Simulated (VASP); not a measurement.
# BaNiS2 (P4/nmm) in VASP: a series of runs

Runs on BaNiS2. Level: PBEsol. Tasks: relaxation of shape and atoms at fixed volume, single point.

All numbers are computed with VASP 6.6.1; they aren't measurements. Logs are shortened: lines on timing, memory, paths and dates and some standing lists are left out, and cuts for length are marked.

## Step 1: The cell of the first run

It takes space group P4/nmm (No. 129, tetragonal). Conventional cell: a = 4.167 Å, b = 4.167 Å, c = 8.354 Å, α = 90.00°, β = 90.00°, γ = 90.00°. Ba (site symmetry 4mm) has 9 S at 2.91 to 3.25 Å and 5 Ni at 3.26 to 3.41 Å within 3.8 Å. Within 2.9 Å of Ni (site symmetry 4mm) lie 5 S at 2.19 to 2.22 Å. Within 3.0 Å of S (site symmetry -4m2) lie 4 Ni at 2.22 Å and 4 S at 2.95 Å. S (site symmetry 4mm) has 1 Ni at 2.19 Å and 5 Ba at 2.91 to 2.98 Å within 3.0 Å.

## Step 2: Relaxation of shape and atoms at fixed volume, PBEsol (18.13 Å³/atom)

The input, INCAR:

```
PREC = Accurate
ENCUT = 600
EDIFF = 1E-6
ISMEAR = 0
SIGMA = 0.1
LREAL = F
LASPH = T
NELM = 80
ALGO = Normal
ISIF = 4
LWAVE = F
LCHARG = F
GGA = PS
IBRION = 2
NSW = 50
EDIFFG = -0.01
```

The input, KPOINTS:

```
regular mesh
0
Gamma
  8 8 4
```

The input, POSCAR:

```
BaNiS2
1.0
    4.1671835662      0.0000000000      0.0000000000
    0.0000000000      4.1671835662      0.0000000000
    0.0000000000      0.0000000000      8.3541120817
Ba Ni S
2 2 4
Direct
    0.5000000000      0.0000000000      0.7982416591
    0.0000000000      0.5000000000      0.2017583409
    0.5000000000      0.0000000000      0.4081341426
    0.0000000000      0.5000000000      0.5918658574
    0.0000000000      0.0000000000      0.5000000000
    0.5000000000      0.5000000000      0.5000000000
    0.5000000000      0.0000000000      0.1462033874
    0.0000000000      0.5000000000      0.8537966126
```

Potentials or basis: VASP PAW PBE potentials, release 64 (Ba_sv, Ni, S).

The run is started by

```bash
cat potpaw_PBE.64/Ba_sv/POTCAR potpaw_PBE.64/Ni/POTCAR potpaw_PBE.64/S/POTCAR > POTCAR
mpirun -np 1 vasp_std > vasp.out
```

OUTCAR:

```text
PREC = Accurate
   ENCUT = 600
   EDIFF = 1E-6
   ISMEAR = 0
   LREAL = F
   LASPH = T
   NELM = 80
   ISIF = 4
   GGA = PS
   IBRION = 2
   NSW = 50
   EDIFFG = -0.01

 ion  position               nearest neighbor table
   1  0.500  0.000  0.798-   7 2.91   8 2.98   8 2.98   8 2.98   8 2.98   5 3.25   5 3.25   6 3.25
                             6 3.25   3 3.26   4 3.41   4 3.41   4 3.41   4 3.41   2 4.48   2 4.48
   2  0.000  0.500  0.202-   8 2.91   7 2.98   7 2.98   7 2.98   7 2.98   5 3.25   6 3.25   6 3.25
                             5 3.25   4 3.26   3 3.41   3 3.41   3 3.41   3 3.41   1 4.48   1 4.48
   3  0.500  0.000  0.408-   7 2.19   6 2.22   5 2.22   6 2.22   5 2.22   1 3.26   2 3.41   2 3.41
                             2 3.41   2 3.41
   4  0.000  0.500  0.592-   8 2.19   6 2.22   5 2.22   5 2.22   6 2.22   2 3.26   1 3.41   1 3.41
                             1 3.41   1 3.41
   5  0.000  0.000  0.500-   3 2.22   4 2.22   4 2.22   3 2.22   2 3.25   1 3.25   1 3.25   2 3.25

   6  0.500  0.500  0.500-   3 2.22   4 2.22   3 2.22   4 2.22   1 3.25   1 3.25   2 3.25   2 3.25

   7  0.500  0.000  0.146-   3 2.19   1 2.91   2 2.98   2 2.98   2 2.98   2 2.98
   8  0.000  0.500  0.854-   4 2.19   2 2.91   1 2.98   1 2.98   1 2.98   1 2.98

  LATTYP: Found a simple tetragonal cell.
 ALAT       =     4.1671835662
 C/A-ratio  =     2.0047382000

  Lattice vectors:

 A1 = (   4.1671835662,   0.0000000000,   0.0000000000)
 A2 = (   0.0000000000,   4.1671835662,   0.0000000000)
 A3 = (   0.0000000000,   0.0000000000,   8.3541120817)

Analysis of symmetry for initial positions (statically):
=====================================================================
 Subroutine PRICEL returns:
 Original cell was already a primitive cell.

 Routine SETGRP: Setting up the symmetry group for a
 simple tetragonal supercell.

 Subroutine GETGRP returns: Found 16 space group operations
 (whereof  8 operations were pure point group operations)
 out of a pool of 16 trial point group operations.

The static configuration has the point symmetry D_2d.
 The point group associated with its full space group is D_4h.

Analysis of symmetry for dynamics (positions and initial velocities):
=====================================================================
 Subroutine PRICEL returns:
 Original cell was already a primitive cell.

 Routine SETGRP: Setting up the symmetry group for a
 simple tetragonal supercell.

 Subroutine GETGRP returns: Found 16 space group operations
 (whereof  8 operations were pure point group operations)
 out of a pool of 16 trial point group operations.

The dynamic configuration has the point symmetry D_2d.
 The point group associated with its full space group is D_4h.

 Subroutine INISYM returns: Found 16 space group operations
 (whereof  8 operations are pure point group operations),
 and found     1 'primitive' translations

----------------------------------------------------------------------------------------

                                     Primitive cell

  volume of cell :     145.0727

  direct lattice vectors                    reciprocal lattice vectors
     4.167183566  0.000000000  0.000000000     0.239970230  0.000000000  0.000000000
     0.000000000  4.167183566  0.000000000     0.000000000  0.239970230  0.000000000
     0.000000000  0.000000000  8.354112082     0.000000000  0.000000000  0.119701530

  length of vectors
     4.167183566  4.167183566  8.354112082     0.239970230  0.239970230  0.119701530

  position of ions in fractional coordinates (direct lattice)
     0.500000000  0.000000000  0.798241659
     0.000000000  0.500000000  0.201758341
     0.500000000  0.000000000  0.408134143
     0.000000000  0.500000000  0.591865857
     0.000000000  0.000000000  0.500000000
     0.500000000  0.500000000  0.500000000
     0.500000000  0.000000000  0.146203387
     0.000000000  0.500000000  0.853796613

  ion indices of the primitive-cell ions
   primitive index   ion index
                 1           1
                 2           2
                 3           3
                 4           4
                 5           5
                 6           6
                 7           7
                 8           8

----------------------------------------------------------------------------------------

 KPOINTS: regular mesh

Automatic generation of k-mesh.
 Grid dimensions read from file:
 generate k-points for:    8    8    4

 Generating k-lattice:

  Cartesian coordinates                     Fractional coordinates (reciprocal lattice)
     0.029996279  0.000000000  0.000000000     0.125000000  0.000000000  0.000000000
     0.000000000  0.029996279  0.000000000     0.000000000  0.125000000  0.000000000
     0.000000000  0.000000000  0.029925383     0.000000000  0.000000000  0.250000000

  Length of vectors
     0.029996279  0.029996279  0.029925383

  Shift w.r.t. Gamma in fractional coordinates (k-lattice)
     0.000000000  0.000000000  0.000000000

 Subroutine IBZKPT returns following result:
 ===========================================

 Found     45 irreducible k-points:

 Following reciprocal coordinates:
            Coordinates               Weight
  0.000000  0.000000  0.000000      1.000000
  0.125000  0.000000  0.000000      4.000000
  0.250000  0.000000  0.000000      4.000000
  0.375000  0.000000  0.000000      4.000000
  0.500000  0.000000  0.000000      2.000000
  0.125000  0.125000  0.000000      4.000000
[... 16 lines left out ...]
  0.375000  0.125000  0.250000     16.000000
  0.500000  0.125000  0.250000      8.000000
 [... further k-points ...]
   k-points           NKPTS =     45   k-points in BZ     NKDIM =     45   number of bands    NBANDS=     38
   number of dos      NEDOS =    301   number of ions     NIONS =      8
   total plane-waves  NPLWV =  90720
   dimension x,y,z NGX =    36 NGY =   36 NGZ =   70
   dimension x,y,z NGXF=    72 NGYF=   72 NGZF=  140
   ions per type =               2   2   4
   NGX,Y,Z   is equivalent  to a cutoff of  14.36, 14.36, 13.93 a.u.
   NGXF,Y,Z  is equivalent  to a cutoff of  28.72, 28.72, 27.86 a.u.
 SYSTEM =  unknown system
   PREC   = accura    normal or accurate (medium, high low for compatibility)
   ISTART =      0    job   : 0-new  1-cont  2-samecut
   ICHARG =      2    charge: 1-file 2-atom 10-const
   ISPIN  =      1    spin polarized calculation?
   LNONCOLLINEAR =      F non collinear calculations
   LSORBIT =      F    spin-orbit coupling
   LASPH  =      T    aspherical Exc in radial PAW
   ENCUT  =  600.0 eV  44.10 Ry    6.64 a.u.   8.32  8.32 16.69*2*pi/ulx,y,z
   NELM   =     80;   NELMIN=  2; NELMDL= -5     # of ELM steps
   EDIFF  = 0.1E-05   stopping-criterion for ELM
   LREAL  =      F    real-space projection
   EDIFFG = -.1E-01   stopping-criterion for IOM
   NSW    =     50    number of steps for IOM
   IBRION =      2    ionic relax: 0-MD 1-quasi-New 2-CG
   NFREE  =      1    steps in history (QN), initial steepest desc. (CG)
   ISIF   =      4    stress and relaxation
   ISYM   =      2    0-nonsym 1-usesym 2-fastsym
   POTIM  = 0.5000    time-step for ionic-motion
   TEBEG  =    0.0;   TEEND  =   0.0 temperature during run
   PSTRESS=    0.0 pullay stress
   NELECT =      64.0000    total number of electrons
   NUPDOWN=      -1.0000    fix difference up-down
   EMIN   =  10.00;   EMAX   =-10.00  energy-range for DOS
   EFERMI =   0.00;   METHOD = LEGACY
   ISMEAR =     0;   SIGMA  =   0.10  broadening in eV -4-tet -1-fermi 0-gaus
   EFERMI_NEDOS =   21; number of points for ismear=-14 and -15
   IALGO  =     38    algorithm
   IMIX   =      4    mixing-type and parameters
     AMIX     =   0.40;   BMIX     =  1.00
     AMIX_MAG =   1.60;   BMIX_MAG =  1.00
  volume/ion in A,a.u.               =      18.13       122.37
  Fermi-wavevector in a.u.,A,eV,Ry     =   1.246253  2.355077 21.131850  1.553147
  Thomas-Fermi vector in A             =   2.380439
   LORBIT       =      0    0 simple, 1 ext, 2 COOP (PROOUT), +10 PAW based schemes
   GGA     = PS    functional components
   LHFCALC =     F    Hartree Fock is set to
   AEXX    =    0.0000 exact exchange contribution
   IVDW    =     0    specifies the selected vdW correction
   LEPSILON=     F    determine dielectric tensor
   LRPA    =     F    only Hartree local field effects (RPA)
 conjugate gradient relaxation of ions
 non-spin polarized calculation
 Gauss-broadening in eV      SIGMA  =   0.10
  energy-cutoff  :      600.00
  volume of cell :      145.07
 maximum number of plane-waves:      4885
 NGX is ok and might be reduce to    36
   NGX = 17   NGY = 17   NGZ = 33

--------------------------------------- Ionic step        1  -------------------------------------------

 number of electron      63.9999998 magnetization

 Free energy of the ion-electron system (eV)
  ---------------------------------------------------
  ext. energy  EPLUGINS =         0.00000000
  ---------------------------------------------------
  free energy    TOTEN  =       -43.35869486 eV

  energy without entropy =      -43.33984772  energy(sigma->0) =      -43.34927129

------------------------ aborting loop because EDIFF is reached ----------------------------------------

  FORCE on cell =-STRESS in cart. coord.  units (eV):
  Direction    XX          YY          ZZ          XY          YZ          ZX
  --------------------------------------------------------------------------------------
  -------------------------------------------------------------------------------------
  Total       12.5527472     12.5527472     12.1819847      0.0000000      0.0000000      0.0000000
  in kB      138.6321002    138.6321002    134.5374131      0.0000000      0.0000000      0.0000000
  external PRESSURE =     137.2672045 kB  Pullay stress =       0.0000000 kB
[... 237 lines left out ...]
  energy  without entropy=      -43.3447660524  energy(sigma->0) =      -43.35423378

--------------------------------------- Ionic step        7  -------------------------------------------

 number of electron      63.9999996 magnetization

 Free energy of the ion-electron system (eV)
  ---------------------------------------------------
  ext. energy  EPLUGINS =         0.00000000
  ---------------------------------------------------
  free energy    TOTEN  =       -43.36372513 eV

  energy without entropy =      -43.34479539  energy(sigma->0) =      -43.35426026

 E-fermi :   6.0999     XC(G=0): -10.9846

 val. band max:        6.0889110929   @ k =   0.0000   0.0000   0.5000
 cond. band min:       6.1114571981   @ k =   0.3750   0.0000   0.5000
 fundamental gap:      0.0225461053
 Fermi energy:         6.0998749612

 k-point     1 :       0.0000    0.0000    0.0000
  band No.  band energies     occupation
      1     -20.3861      2.00000
      2     -20.3322      2.00000
      3      -9.8211      2.00000
      4      -6.9167      2.00000
      5      -6.6405      2.00000
      6      -6.3026      2.00000
[... 973 lines left out ...]
     37      10.9679      0.00000
     38      10.9679      0.00000

 [... further k-points ...]

------------------------ aborting loop because EDIFF is reached ----------------------------------------

  FORCE on cell =-STRESS in cart. coord.  units (eV):
  Direction    XX          YY          ZZ          XY          YZ          ZX
  --------------------------------------------------------------------------------------
  -------------------------------------------------------------------------------------
  Total       12.1400158     12.1400158     12.1326463      0.0000000      0.0000000     -0.0000000
  in kB      134.0739090    134.0739090    133.9925205      0.0000000      0.0000000     -0.0000000
  external PRESSURE =     134.0467795 kB  Pullay stress =       0.0000000 kB
[... 23 lines left out ...]
  FREE ENERGIE OF THE ION-ELECTRON SYSTEM (eV)
  ---------------------------------------------------
  free  energy   TOTEN  =       -43.3637251333 eV

  energy  without entropy=      -43.3447953890  energy(sigma->0) =      -43.35426026

 reached required accuracy - stopping structural energy minimisation
```

Wall time 16 min (1 thread of Intel Xeon 6975P-C (Granite Rapids), shared host); peak memory 0.48 GiB.

What came out:

| Item | Value |
| --- | --- |
| Free energy | -43.3637 eV |
| Energy gained by relaxing | 0.6 meV/atom |
| Ionic steps | 7 |
| Pressure after relaxing | 13.4 GPa |
| Band gap on the k mesh | zero (bands 32 and 33 overlap by 0.43 eV) |

Forces on the atoms (eV/Å):
```
Ba   0.000  0.000  0.001
Ba   0.000  0.000 -0.001
Ni   0.000  0.000 -0.001
Ni   0.000  0.000  0.001
S    0.000  0.000  0.000
S    0.000  0.000  0.000
S    0.000  0.000 -0.002
S    0.000  0.000  0.002
```

The path:
| step | energy change (eV) | largest force (eV/Å) | pressure (GPa) | volume (Å³) |
| --- | --- | --- | --- | --- |
| 1 | 0.0000 | 0.1662 | 13.73 | 145.07 |
| 2 | -0.0028 | 0.0814 | 13.63 | 145.07 |
| 3 | -0.0036 | 0.0581 | 13.52 | 145.07 |
| 4 | -0.0047 | 0.0427 | 13.41 | 145.07 |
| 5 | -0.0050 | 0.0321 | 13.38 | 145.07 |
| 6 | -0.0050 | 0.0169 | 13.40 | 145.07 |
| 7 | -0.0050 | 0.0025 | 13.40 | 145.07 |

Final structure:
```yaml
crystal:
  lattice:
    - [4.16819, 0.00000, 0.00000]
    - [0.00000, 4.16819, 0.00000]
    - [0.00000, 0.00000, 8.35006]
  atoms:
    - { symbol: Ba, position: [0.50000, 0.00000, 0.79680] }
    - { symbol: Ba, position: [0.00000, 0.50000, 0.20320] }
    - { symbol: Ni, position: [0.50000, 0.00000, 0.40646] }
    - { symbol: Ni, position: [0.00000, 0.50000, 0.59354] }
    - { symbol: S, position: [0.00000, 0.00000, 0.50000] }
    - { symbol: S, position: [0.50000, 0.50000, 0.50000] }
    - { symbol: S, position: [0.50000, 0.00000, 0.14375] }
    - { symbol: S, position: [0.00000, 0.50000, 0.85626] }
```

Levels at points of the mesh, in eV from the Fermi level:
```
           k point  band 29  band 30  band 31  band 32  band 33  band 34  band 35  band 36
(0.00, 0.00, 0.00)    -0.92    -0.92    -0.30     0.35     0.35     0.75     1.10     1.40
(0.50, 0.00, 0.00)    -1.39    -1.39    -0.44    -0.44     0.08     0.08     4.29     4.29
(0.50, 0.50, 0.00)    -1.41    -1.41    -0.72    -0.72     2.09     2.09     3.41     3.41
(0.00, 0.00, 0.50)    -0.36    -0.26    -0.26    -0.01    -0.01     0.14     1.75     1.90
(0.50, 0.00, 0.50)    -0.86    -0.86    -0.40    -0.40    -0.02    -0.02     4.44     4.44
(0.50, 0.50, 0.50)    -1.00    -1.00    -0.56    -0.56     2.09     2.09     4.19     4.19
```

Caveat: the PAW data sets were made with another functional, which shifts forces and pressure a little; spin-orbit coupling is left out, which moves the levels of the heavy elements; the run has no spin polarisation.

## Step 3: Single point, PBEsol, collinear spin, ferromagnetic start

This run uses another cell than the first one, of 21.82 Å³/atom.

The input, INCAR:

```
ALGO = Normal
EDIFF = 1E-6
ENCUT = 520
GGA = PS
ISIF = 2
ISMEAR = 0
ISPIN = 2
LASPH = T
LCHARG = F
LMAXMIX = 4
LORBIT = 11
LREAL = F
LWAVE = F
MAGMOM = 0 0 2 2 0 0 0 0
NBANDS = 46
NELM = 150
PREC = Accurate
SIGMA = 0.1
```

The input, KPOINTS:

```
k-points
0
Gamma
  4 4 2
```

The input, POSCAR:

```
BaNiS2
1.0
    4.4300000000      0.0000000000      0.0000000000
    0.0000000000      4.4300000000      0.0000000000
    0.0000000000      0.0000000000      8.8930000000
Ba Ni S
2 2 4
Direct
    0.5000000000      0.0000000000      0.8048000000
    0.0000000000      0.5000000000      0.1952000000
    0.5000000000      0.0000000000      0.4135000000
    0.0000000000      0.5000000000      0.5865000000
    0.0000000000      0.0000000000      0.5000000000
    0.5000000000      0.5000000000      0.5000000000
    0.5000000000      0.0000000000      0.1528000000
    0.0000000000      0.5000000000      0.8472000000
```

Potentials or basis: VASP PAW PBE potentials, release 64 (Ba_sv, Ni, S).

The run is started by

```bash
cat potpaw_PBE.64/Ba_sv/POTCAR potpaw_PBE.64/Ni/POTCAR potpaw_PBE.64/S/POTCAR > POTCAR
mpirun -np 1 vasp_std > vasp.out
```

Wall time 2.8 min (1 thread of AMD EPYC 9R45 (Zen 5), shared host); peak memory 0.41 GiB.

The run converged. Its results:

| Property | Result |
| --- | --- |
| Free energy | -43.9565 eV |
| Pressure | -3.0 GPa |
| Largest force | 0.428 eV/Å |
| Net moment | 1.03 μB per cell |
| Site moments | Ba +0.00; Ni +0.35; S +0.07, +0.03 (each value once) μB |
| Valence electrons inside the program's atomic spheres | Ba 7.91; Ni 9.23; S 3.62, 3.72 (each value once) |

Forces in eV/Å, atoms in the order of the input:
```
Ba   0.000  0.000 -0.162
Ba   0.000  0.000  0.162
Ni   0.000  0.000 -0.105
Ni   0.000  0.000  0.105
S    0.000  0.000  0.000
S    0.000  0.000  0.000
S    0.000  0.000  0.428
S    0.000  0.000 -0.428
```

Stress tensor (GPa, compression positive):
```
-3.37  0.00  0.00
 0.00 -3.37  0.00
 0.00  0.00 -2.40
```

Levels at points of the mesh, in eV from the Fermi level:
Spin up:
| k point | band 28 | band 29 | band 30 | band 31 | band 32 | band 33 | band 34 | band 35 | band 36 | band 37 |
| --- | --- | --- | --- | --- | --- | --- | --- | --- | --- | --- |
| (0.00, 0.00, 0.00) | -1.11 | -0.69 | -0.69 | -0.32 | 0.12 | 0.12 | 0.58 | 1.46 | 1.49 | 3.00 |
| (0.50, 0.00, 0.00) | -1.39 | -1.09 | -1.09 | -0.40 | -0.40 | -0.11 | -0.11 | 4.14 | 4.14 | 4.86 |
| (0.50, 0.50, 0.00) | -1.36 | -1.05 | -1.05 | -0.82 | -0.82 | 1.67 | 1.67 | 2.81 | 2.81 | 5.19 |
| (0.00, 0.00, 0.50) | -0.86 | -0.35 | -0.32 | -0.32 | -0.08 | -0.08 | 0.03 | 1.82 | 2.11 | 2.21 |
| (0.50, 0.00, 0.50) | -1.42 | -0.78 | -0.78 | -0.38 | -0.38 | -0.13 | -0.13 | 4.43 | 4.43 | 4.49 |
| (0.50, 0.50, 0.50) | -1.30 | -0.79 | -0.79 | -0.69 | -0.69 | 1.67 | 1.67 | 3.81 | 3.81 | 3.86 |
Spin down:
| k point | band 30 | band 31 | band 32 | band 33 | band 34 | band 35 |
| --- | --- | --- | --- | --- | --- | --- |
| (0.00, 0.00, 0.00) | -0.51 | 0.04 | 0.27 | 0.27 | 0.86 | 1.50 |
| (0.50, 0.00, 0.00) | -0.76 | -0.20 | -0.20 | 0.25 | 0.25 | 4.17 |
| (0.50, 0.50, 0.00) | -0.79 | -0.72 | -0.72 | 1.95 | 1.95 | 2.86 |
| (0.00, 0.00, 0.50) | -0.16 | 0.00 | 0.07 | 0.07 | 0.38 | 1.86 |
| (0.50, 0.00, 0.50) | -0.45 | -0.18 | -0.18 | 0.22 | 0.22 | 4.47 |
| (0.50, 0.50, 0.50) | -0.57 | -0.54 | -0.54 | 1.95 | 1.95 | 3.85 |

Caveat: the cell stands under tension; the PAW data sets were made with another functional, which shifts forces and pressure a little; spin-orbit coupling is left out, which moves the levels of the heavy elements. With open d or f shells a metallic result of PBEsol can be an artefact of self-interaction; +U or a hybrid may open a gap.

The gap in the log of VASP goes by the Fermi energy; the results here count the filled bands.